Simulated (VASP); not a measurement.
# TiSi2 under strain, part 2 of 2

How does the pressure of TiSi2 answer to a change of volume? The bands are shown for each cell. All runs use PBEsol. Left out of this account: 1 further run (self-consistent run: a reference on another mesh). The start is a computed cell from the Materials Project.

VASP 6.6.1; PBEsol; plane waves and PAW (Ti_sv, Si).

So far, pressure (GPa): step 2 (bands, cell as listed) -2.25; step 3 (cell volume +4.0 %) -7.27; step 4 (cell volume +8.0 %) -11.3; step 5 (bands, sheared, principal strains -1.6, -0.2, +1.9 %) -1.90.

## (6) Bands, volume times 0.96

The cell is compressed evenly, with fractional positions held.

File INCAR:

```
SYSTEM = TiSi2
PREC = Accurate
ENCUT = 400
EDIFF = 1E-06
NELM = 100
ISMEAR = -1
SIGMA = 0.05
LREAL = .FALSE.
ALGO = Normal
GGA = PS
NBANDS = 36
LASPH = .TRUE.
LORBIT = 11
LWAVE = .FALSE.
LCHARG = .FALSE.
KPAR = 4
```

File POSCAR:

```
TiSi2
1.0
    1.7412493300     -6.6679286942      0.0000000000
    1.7412493300      6.6679286942      0.0000000000
    0.0000000000      0.0000000000      3.5169900368
Ti Si
2 4
Direct
    0.8968819200      0.1031180800      0.7500000000
    0.1031180800      0.8968819200      0.2500000000
    0.5582514500      0.4417485500      0.7500000000
    0.4417485500      0.5582514500      0.2500000000
    0.2496851800      0.7503148200      0.7500000000
    0.7503148200      0.2496851800      0.2500000000
```

File KPOINTS:

```
Automatic mesh
0
Gamma
9 9 9
0 0 0
```

File KPOINTS_OPT:

```
Line mode
16
Line-mode
Reciprocal
  0.00000000   0.00000000   0.00000000 GAMMA
  0.26704826   0.26704826   0.00000000 X

  0.26704826   0.26704826   0.00000000 X
  0.00000000   0.50000000   0.00000000 S

  0.00000000   0.50000000   0.00000000 S
  0.00000000   0.50000000   0.50000000 R

  0.00000000   0.50000000   0.50000000 R
  0.26704826   0.26704826   0.50000000 A

  0.26704826   0.26704826   0.50000000 A
  0.00000000   0.00000000   0.50000000 Z

  0.00000000   0.00000000   0.50000000 Z
  0.00000000   0.00000000   0.00000000 GAMMA

  0.00000000   0.00000000   0.00000000 GAMMA
 -0.50000000   0.50000000   0.00000000 Y

 -0.50000000   0.50000000   0.00000000 Y
 -0.26704826   0.73295174   0.00000000 X1

 -0.26704826   0.73295174   0.00000000 X1
 -0.26704826   0.73295174   0.50000000 A1

 -0.26704826   0.73295174   0.50000000 A1
 -0.50000000   0.50000000   0.50000000 T

 -0.50000000   0.50000000   0.50000000 T
 -0.50000000   0.50000000   0.00000000 Y

  0.00000000   0.00000000   0.50000000 Z
 -0.50000000   0.50000000   0.50000000 T
```

PAW data sets: Ti_sv and Si (PBE family, release 64).

Command:

```
$ mpirun -np 4 vasp_std
```

It took 4.5 min on 4 MPI ranks of AMD EPYC 7R43, shared host; peak memory 1.7 GiB; 14 min of CPU time.

Numbers from this step:

```yaml
irreducible_k_points: 125
symmetry_operations: 8
free_energy_toten: -43.66 eV
energy_at_zero_smearing: -43.65 eV
fermi_energy: 11.01 eV
pressure: 3.969 GPa
```

Electronic bands along the path, in eV, zero at the Fermi level; # counts the bands kept:

| point | #9 | #10 | #11 | #12 | #13 | #14 | #15 | #16 |
| --- | --- | --- | --- | --- | --- | --- | --- | --- |
| Γ | -2.31 | -2.14 | -2.09 | 0.47 | 0.85 | 0.90 | 0.91 | 1.27 |
| 0.47 of the way | -2.42 | -1.63 | -1.42 | -0.60 | 0.81 | 0.83 | 1.04 | 1.14 |
| X | -1.82 | -1.18 | -0.87 | -0.79 | -0.24 | 1.27 | 1.43 | 1.63 |
| 0.47 of the way | -1.78 | -1.34 | -0.80 | -0.79 | -0.33 | 1.28 | 1.60 | 1.67 |
| S | -1.76 | -1.52 | -0.75 | -0.61 | -0.59 | 1.30 | 1.59 | 1.73 |
| 0.47 of the way | -3.50 | -2.80 | -1.81 | -1.65 | 0.77 | 1.18 | 1.75 | 1.98 |
| R | -3.29 | -3.29 | -2.56 | -2.56 | 1.82 | 1.82 | 1.96 | 1.96 |
| 0.53 of the way | -3.38 | -3.38 | -2.50 | -2.50 | 1.84 | 1.84 | 1.97 | 1.97 |
| A | -3.44 | -3.44 | -2.47 | -2.47 | 1.87 | 1.87 | 1.96 | 1.96 |
| 0.47 of the way | -3.22 | -3.22 | -1.61 | -1.61 | 0.66 | 0.66 | 1.86 | 1.86 |
| Z | -1.75 | -1.75 | -0.04 | -0.04 | 0.89 | 0.89 | 1.51 | 1.51 |
| 0.47 of the way | -2.00 | -1.90 | -0.44 | -0.39 | 0.19 | 0.34 | 1.43 | 1.95 |
| Γ | -2.31 | -2.14 | -2.09 | 0.47 | 0.85 | 0.90 | 0.91 | 1.27 |
| 0.47 of the way | -2.51 | -2.06 | -1.37 | 0.43 | 0.84 | 0.88 | 0.90 | 0.99 |
| Y | -2.67 | -1.96 | -1.26 | 0.39 | 0.65 | 0.75 | 0.95 | 1.34 |
| 0.53 of the way | -2.67 | -1.55 | -0.51 | -0.24 | -0.10 | 0.42 | 1.04 | 1.88 |
| X1 | -1.82 | -1.18 | -0.87 | -0.79 | -0.24 | 1.27 | 1.43 | 1.63 |
| 0.53 of the way | -3.19 | -3.00 | -2.03 | -1.77 | 0.92 | 1.37 | 1.77 | 2.01 |
| A1 | -3.44 | -3.44 | -2.47 | -2.47 | 1.87 | 1.87 | 1.96 | 1.96 |
| 0.53 of the way | -3.20 | -3.20 | -2.36 | -2.36 | 1.77 | 1.77 | 1.92 | 1.92 |
| T | -2.12 | -2.12 | -0.93 | -0.93 | 0.52 | 0.52 | 1.74 | 1.74 |
| 0.47 of the way | -2.15 | -1.95 | -1.19 | -0.27 | 0.45 | 0.75 | 1.07 | 1.52 |
| Y | -2.67 | -1.96 | -1.26 | 0.39 | 0.65 | 0.75 | 0.95 | 1.34 |
| jump to Z | -1.75 | -1.75 | -0.04 | -0.04 | 0.89 | 0.89 | 1.51 | 1.51 |
| 0.47 of the way | -2.21 | -2.21 | -0.49 | -0.49 | 0.68 | 0.68 | 1.73 | 1.73 |
| T | -2.12 | -2.12 | -0.93 | -0.93 | 0.52 | 0.52 | 1.74 | 1.74 |

Of the projections kept (Ti, Si), the largest for each band there; the rest of the weight can lie on other orbitals:

| point | #9 | #10 | #11 | #12 | #13 | #14 | #15 | #16 |
| --- | --- | --- | --- | --- | --- | --- | --- | --- |
| Γ | Ti 0.83 | Ti 0.58 | Ti 0.50 | Ti 1.00 | Ti 1.00 | Ti 0.99 | Si 0.79 | Ti 0.57 |
| X | Ti 0.63 | Ti 0.78 | Ti 0.90 | Ti 0.78 | Ti 0.76 | Ti 0.50 | Ti 0.54 | Ti 0.96 |
| S | Ti 0.68 | Ti 0.65 | Ti 0.91 | Ti 0.54 | Ti 0.88 | Si 0.62 | Si 0.76 | Ti 0.95 |
| R | Si 0.57 | Si 0.57 | Ti 0.64 | Ti 0.64 | Ti 0.97 | Ti 0.97 | Ti 0.99 | Ti 0.99 |
| A | Si 0.61 | Si 0.61 | Ti 0.64 | Ti 0.64 | Ti 0.98 | Ti 0.98 | Ti 0.99 | Ti 0.99 |
| Z | Ti 0.85 | Ti 0.85 | Ti 0.76 | Ti 0.76 | Ti 0.51 | Ti 0.51 | Ti 0.62 | Ti 0.62 |

Force by atom:

| atom | x (eV/Å) | y (eV/Å) | z (eV/Å) | size |
| --- | --- | --- | --- | --- |
| Ti1 | 0.000 | -0.131 | 0.000 | 0.131 |
| Ti2 | 0.000 | 0.131 | 0.000 | 0.131 |
| Si3 | 0.000 | -0.349 | 0.000 | 0.349 |
| Si4 | 0.000 | 0.349 | 0.000 | 0.349 |
| Si5 | 0.000 | 0.014 | 0.000 | 0.014 |
| Si6 | 0.000 | -0.014 | 0.000 | 0.014 |

 The pressure is 3.97 GPa.

For the pressure, step 2 gave -2.25 GPa; this run, with cell volume -4.0 %, gives 3.97 GPa.

## (7) Bands, volume times 0.92

The cell is scaled evenly once more. A prediction first. A parabola through the 4 pressures of evenly scaled cells so far, P = -2.23 -140.1 t +282 t² GPa with t = ln(V/V₁) and V₁ the volume at scale 1, gives 11.42 GPa at t = -0.0834.

INCAR is that of step 6.

Changes to POSCAR since step 6:

```diff
@@ -2,5 +2,5 @@
 1.0
-    1.7412493300     -6.6679286942      0.0000000000
-    1.7412493300      6.6679286942      0.0000000000
-    0.0000000000      0.0000000000      3.5169900368
+    1.7167214244     -6.5740016942      0.0000000000
+    1.7167214244      6.5740016942      0.0000000000
+    0.0000000000      0.0000000000      3.4674483667
 Ti Si
```

KPOINTS is that of step 6.

KPOINTS_OPT is that of step 6.

Command:

```
$ mpirun -np 4 vasp_std
```

The job ended after 4.5 min (4 MPI ranks; peak memory 1.6 GiB; 14 min of CPU time).

This step gave:

| Property | Result |
| --- | --- |
| free energy (TOTEN) | -43.49 eV |
| energy at zero smearing | -43.48 eV |
| Fermi energy | 11.57 eV |
| pressure | 11.66 GPa |

The electronic bands at the labelled points (eV, zero at the Fermi level; # counts the bands kept):

| point | #8 | #9 | #10 | #11 | #12 | #13 | #14 | #15 |
| --- | --- | --- | --- | --- | --- | --- | --- | --- |
| Γ | -2.43 | -2.19 | -2.09 | 0.48 | 0.89 | 0.93 | 1.13 | 1.20 |
| 0.47 of the way | -2.52 | -1.65 | -1.49 | -0.63 | 0.84 | 0.95 | 1.09 | 1.20 |
| X | -1.90 | -1.23 | -0.94 | -0.83 | -0.24 | 1.41 | 1.47 | 1.73 |
| 0.53 of the way | -1.85 | -1.42 | -0.85 | -0.82 | -0.37 | 1.44 | 1.70 | 1.79 |
| S | -1.84 | -1.56 | -0.81 | -0.63 | -0.62 | 1.45 | 1.73 | 1.85 |
| 0.53 of the way | -3.79 | -2.98 | -1.96 | -1.92 | 0.96 | 1.30 | 1.89 | 2.11 |
| R | -3.36 | -3.36 | -2.66 | -2.66 | 1.92 | 1.92 | 2.08 | 2.08 |
| 0.47 of the way | -3.43 | -3.43 | -2.61 | -2.61 | 1.94 | 1.94 | 2.09 | 2.09 |
| A | -3.50 | -3.50 | -2.57 | -2.57 | 1.98 | 1.98 | 2.09 | 2.09 |
| 0.53 of the way | -3.05 | -3.05 | -1.47 | -1.47 | 0.55 | 0.55 | 1.96 | 1.96 |
| Z | -1.86 | -1.86 | -0.04 | -0.04 | 0.95 | 0.95 | 1.56 | 1.56 |
| 0.53 of the way | -2.18 | -1.99 | -0.67 | -0.35 | 0.20 | 0.38 | 1.59 | 1.96 |
| Γ | -2.43 | -2.19 | -2.09 | 0.48 | 0.89 | 0.93 | 1.13 | 1.20 |
| 0.47 of the way | -2.65 | -2.10 | -1.42 | 0.44 | 0.86 | 0.94 | 1.03 | 1.10 |
| Y | -2.72 | -1.98 | -1.32 | 0.39 | 0.67 | 0.78 | 1.00 | 1.58 |
| 0.47 of the way | -2.86 | -1.71 | -0.42 | -0.25 | 0.04 | 0.21 | 1.32 | 1.92 |
| X1 | -1.90 | -1.23 | -0.94 | -0.83 | -0.24 | 1.41 | 1.47 | 1.73 |
| 0.53 of the way | -3.27 | -3.08 | -2.10 | -1.84 | 0.96 | 1.44 | 1.88 | 2.14 |
| A1 | -3.50 | -3.50 | -2.57 | -2.57 | 1.98 | 1.98 | 2.09 | 2.09 |
| 0.53 of the way | -3.29 | -3.29 | -2.43 | -2.43 | 1.88 | 1.88 | 2.03 | 2.03 |
| T | -2.20 | -2.20 | -0.98 | -0.98 | 0.59 | 0.59 | 1.85 | 1.85 |
| 0.47 of the way | -2.20 | -2.04 | -1.24 | -0.23 | 0.46 | 0.78 | 1.16 | 1.60 |
| Y | -2.72 | -1.98 | -1.32 | 0.39 | 0.67 | 0.78 | 1.00 | 1.58 |
| jump to Z | -1.86 | -1.86 | -0.04 | -0.04 | 0.95 | 0.95 | 1.56 | 1.56 |
| 0.53 of the way | -2.35 | -2.35 | -0.60 | -0.60 | 0.71 | 0.71 | 1.84 | 1.84 |
| T | -2.20 | -2.20 | -0.98 | -0.98 | 0.59 | 0.59 | 1.85 | 1.85 |

Of the projections kept (Ti, Si), the largest for each band there; the rest of the weight can lie on other orbitals:

| point | #8 | #9 | #10 | #11 | #12 | #13 | #14 | #15 |
| --- | --- | --- | --- | --- | --- | --- | --- | --- |
| Γ | Ti 0.82 | Ti 0.59 | Ti 0.52 | Ti 1.00 | Ti 1.00 | Ti 0.99 | Si 0.81 | Si 0.54 |
| X | Ti 0.63 | Ti 0.78 | Ti 0.90 | Ti 0.77 | Ti 0.75 | Ti 0.50 | Ti 0.53 | Ti 0.96 |
| S | Ti 0.68 | Ti 0.66 | Ti 0.91 | Ti 0.53 | Ti 0.88 | Si 0.62 | Si 0.74 | Ti 0.93 |
| R | Si 0.57 | Si 0.57 | Ti 0.63 | Ti 0.63 | Ti 0.97 | Ti 0.97 | Ti 0.99 | Ti 0.99 |
| A | Si 0.61 | Si 0.61 | Ti 0.64 | Ti 0.64 | Ti 0.97 | Ti 0.97 | Ti 0.99 | Ti 0.99 |
| Z | Ti 0.85 | Ti 0.85 | Ti 0.76 | Ti 0.76 | Ti 0.50 | Ti 0.50 | Ti 0.60 | Ti 0.60 |

Force by atom:

| atom | x (eV/Å) | y (eV/Å) | z (eV/Å) | size |
| --- | --- | --- | --- | --- |
| Ti1 | 0.000 | -0.265 | 0.000 | 0.265 |
| Ti2 | 0.000 | 0.265 | 0.000 | 0.265 |
| Si3 | 0.000 | -0.538 | 0.000 | 0.538 |
| Si4 | 0.000 | 0.538 | 0.000 | 0.538 |
| Si5 | 0.000 | 0.026 | 0.000 | 0.026 |
| Si6 | 0.000 | -0.026 | 0.000 | 0.026 |

 The pressure is 11.66 GPa. The parabola predicted 11.42 GPa, -0.24 GPa off.

## (8) Bands, atoms displaced by up to 0.21 Å

The atoms are moved off their sites at random, as a crude picture of disorder.

INCAR is that of step 7.

File POSCAR:

```
TiSi2
1.0
    1.7651050250     -6.7592815350      0.0000000000
    1.7651050250      6.7592815350      0.0000000000
    0.0000000000      0.0000000000      3.5651739700
Ti Si
2 4
Direct
    0.8723880000      0.0864240000      0.7446370000
    0.1212880000      0.8841180000      0.2592150000
    0.5585360000      0.4374620000      0.7847900000
    0.3893480000      0.5100950000      0.2257050000
    0.2314750000      0.7591100000      0.7407230000
    0.7604170000      0.2555990000      0.2553420000
```

KPOINTS is that of step 7.

KPOINTS_OPT is that of step 7.

Command:

```
$ mpirun -np 4 vasp_std
```

It took 8.5 min on 4 MPI ranks; peak memory 3.9 GiB.

Numbers from this step:

```yaml
irreducible_k_points: 365
symmetry_operations: 1
free_energy_toten: -42.75 eV
energy_at_zero_smearing: -42.74 eV
fermi_energy: 10.31 eV
pressure: 2.749 GPa
```

The electronic bands at the labelled points (eV, zero at the Fermi level; # counts the bands kept):

| point | #9 | #10 | #11 | #12 | #13 | #14 | #15 | #16 |
| --- | --- | --- | --- | --- | --- | --- | --- | --- |
| Γ | -2.04 | -1.74 | -1.39 | 0.62 | 0.72 | 0.83 | 1.07 | 1.22 |
| 0.47 of the way | -2.03 | -1.55 | -1.23 | -0.51 | 0.48 | 0.80 | 1.23 | 1.44 |
| X | -1.85 | -1.08 | -0.93 | -0.76 | -0.14 | 1.37 | 1.56 | 1.74 |
| 0.53 of the way | -1.74 | -1.34 | -1.01 | -0.73 | -0.21 | 1.28 | 1.60 | 1.79 |
| S | -1.90 | -1.63 | -1.02 | -0.68 | -0.28 | 1.21 | 1.63 | 1.82 |
| 0.53 of the way | -3.30 | -2.39 | -1.82 | -1.55 | 0.79 | 1.47 | 1.75 | 1.98 |
| R | -3.13 | -2.76 | -2.15 | -2.13 | 1.71 | 1.78 | 1.96 | 2.03 |
| 0.53 of the way | -3.21 | -2.82 | -2.19 | -2.04 | 1.72 | 1.79 | 1.96 | 2.03 |
| A | -3.30 | -2.91 | -2.23 | -2.02 | 1.73 | 1.77 | 1.88 | 1.99 |
| 0.53 of the way | -2.83 | -2.29 | -1.32 | -1.14 | 0.51 | 0.87 | 1.66 | 1.84 |
| Z | -1.53 | -1.42 | -0.36 | 0.38 | 0.41 | 0.59 | 1.48 | 1.54 |
| 0.53 of the way | -1.78 | -1.72 | -0.31 | -0.19 | 0.16 | 0.38 | 1.24 | 1.78 |
| Γ | -2.04 | -1.74 | -1.39 | 0.62 | 0.72 | 0.83 | 1.07 | 1.22 |
| 0.47 of the way | -2.09 | -1.63 | -0.96 | 0.62 | 0.72 | 0.91 | 1.05 | 1.30 |
| Y | -2.13 | -1.56 | -0.83 | 0.59 | 0.78 | 0.85 | 1.01 | 1.76 |
| 0.47 of the way | -2.34 | -1.41 | -0.26 | -0.01 | 0.21 | 0.46 | 0.99 | 1.63 |
| X1 | -1.85 | -1.08 | -0.93 | -0.76 | -0.14 | 1.37 | 1.56 | 1.74 |
| 0.47 of the way | -2.84 | -2.46 | -1.66 | -1.33 | 0.56 | 1.49 | 1.74 | 1.96 |
| A1 | -3.30 | -2.91 | -2.23 | -2.02 | 1.73 | 1.77 | 1.88 | 1.99 |
| 0.47 of the way | -2.81 | -2.62 | -2.28 | -1.95 | 1.43 | 1.58 | 1.69 | 1.86 |
| T | -2.09 | -1.76 | -1.00 | -0.46 | 0.06 | 0.19 | 1.56 | 1.74 |
| 0.47 of the way | -1.83 | -1.69 | -0.89 | -0.45 | 0.51 | 0.69 | 1.09 | 1.64 |
| Y | -2.13 | -1.56 | -0.83 | 0.59 | 0.78 | 0.85 | 1.01 | 1.76 |
| jump to Z | -1.53 | -1.42 | -0.36 | 0.38 | 0.41 | 0.59 | 1.48 | 1.54 |
| 0.47 of the way | -1.92 | -1.78 | -0.66 | -0.06 | 0.22 | 0.34 | 1.55 | 1.71 |
| T | -2.09 | -1.76 | -1.00 | -0.46 | 0.06 | 0.19 | 1.56 | 1.74 |

Of the projections kept (Ti, Si), the largest for each band there; the rest of the weight can lie on other orbitals:

| point | #9 | #10 | #11 | #12 | #13 | #14 | #15 | #16 |
| --- | --- | --- | --- | --- | --- | --- | --- | --- |
| Γ | Si 0.57 | Ti 0.55 | Ti 0.52 | Ti 0.94 | Ti 0.97 | Ti 0.99 | Ti 0.60 | Si 0.64 |
| X | Ti 0.62 | Ti 0.76 | Ti 0.83 | Ti 0.83 | Ti 0.80 | Ti 0.52 | Ti 0.61 | Ti 0.94 |
| S | Ti 0.62 | Ti 0.67 | Ti 0.68 | Ti 0.87 | Ti 0.80 | Si 0.56 | Si 0.60 | Ti 0.94 |
| R | Si 0.57 | Si 0.56 | Ti 0.64 | Ti 0.67 | Ti 0.94 | Ti 0.96 | Ti 0.98 | Ti 0.93 |
| A | Si 0.61 | Si 0.59 | Ti 0.62 | Ti 0.66 | Ti 0.97 | Ti 0.81 | Ti 0.88 | Ti 0.97 |
| Z | Ti 0.79 | Ti 0.81 | Ti 0.74 | Ti 0.62 | Ti 0.85 | Ti 0.73 | Ti 0.60 | Ti 0.93 |

Force by atom:

| atom | x (eV/Å) | y (eV/Å) | z (eV/Å) | size |
| --- | --- | --- | --- | --- |
| Ti1 | -0.47 | -1.00 | -0.32 | 1.15 |
| Ti2 | -0.25 | 4.25 | -0.06 | 4.25 |
| Si3 | 0.02 | -0.17 | -1.78 | 1.79 |
| Si4 | 0.92 | 0.23 | 1.69 | 1.94 |
| Si5 | 0.16 | -2.82 | 0.81 | 2.94 |
| Si6 | -0.38 | -0.48 | -0.34 | 0.69 |

 The pressure is 2.75 GPa, and the symmetry operations fall from 8 to 1.

## (9) The runs together

| cell | mesh | pressure (GPa) | gap (eV) |
| --- | --- | --- | --- |
| cell as listed | 9×9×9 | -2.25 | none |
| volume times 1.04 | 9×9×9 | -7.27 | none |
| volume times 1.08 | 9×9×9 | -11.35 | none |
| sheared, principal strains -1.6, -0.2, +1.9 % | 9×9×9 | -1.90 | none |
| volume times 0.96 | 9×9×9 | 3.97 | none |
| volume times 0.92 | 9×9×9 | 11.66 | none |
| atoms displaced by up to 0.21 Å | 9×9×9 | 2.75 | none |

## (10) Results

```json
{"pressure, cell as listed": "-2.25 GPa", "pressure, volume times 1.04": "-7.27 GPa", "pressure, volume times 1.08": "-11.3 GPa", "pressure, sheared, principal strains -1.6, -0.2, +1.9 %": "-1.90 GPa", "pressure, volume times 0.96": "3.97 GPa", "pressure, volume times 0.92": "11.7 GPa", "pressure, atoms displaced by up to 0.21 Å": "2.75 GPa", "bulk modulus at the listed volume, shape and positions held": "141 GPa"}
```

The slope of pressure against ln V at the listed volume gives a bulk modulus of 141 GPa at fixed shape and positions, an upper bound since the atoms bear forces. The atoms were not relaxed in the changed cells.

[Lines on the potential files, build, host, timing and source positions are cut from VASP's logs without a mark.]

[Logs are printed without paths, hosts, clocks, repeated set-up lines and the standing remarks that a program may print on its own settings, such as how far it seeks lower states.]

[Hosts, paths, dates, database ids (printed as entryN), source tags and the programs' standing remarks are cut or masked in the printed files.]

[A measured line is paired with the nearest computed mode of its activity, which favours agreement.]

[In band tables of VASP the shares of atoms and orbitals are scaled to a sum of 1 inside the atoms' spheres.]
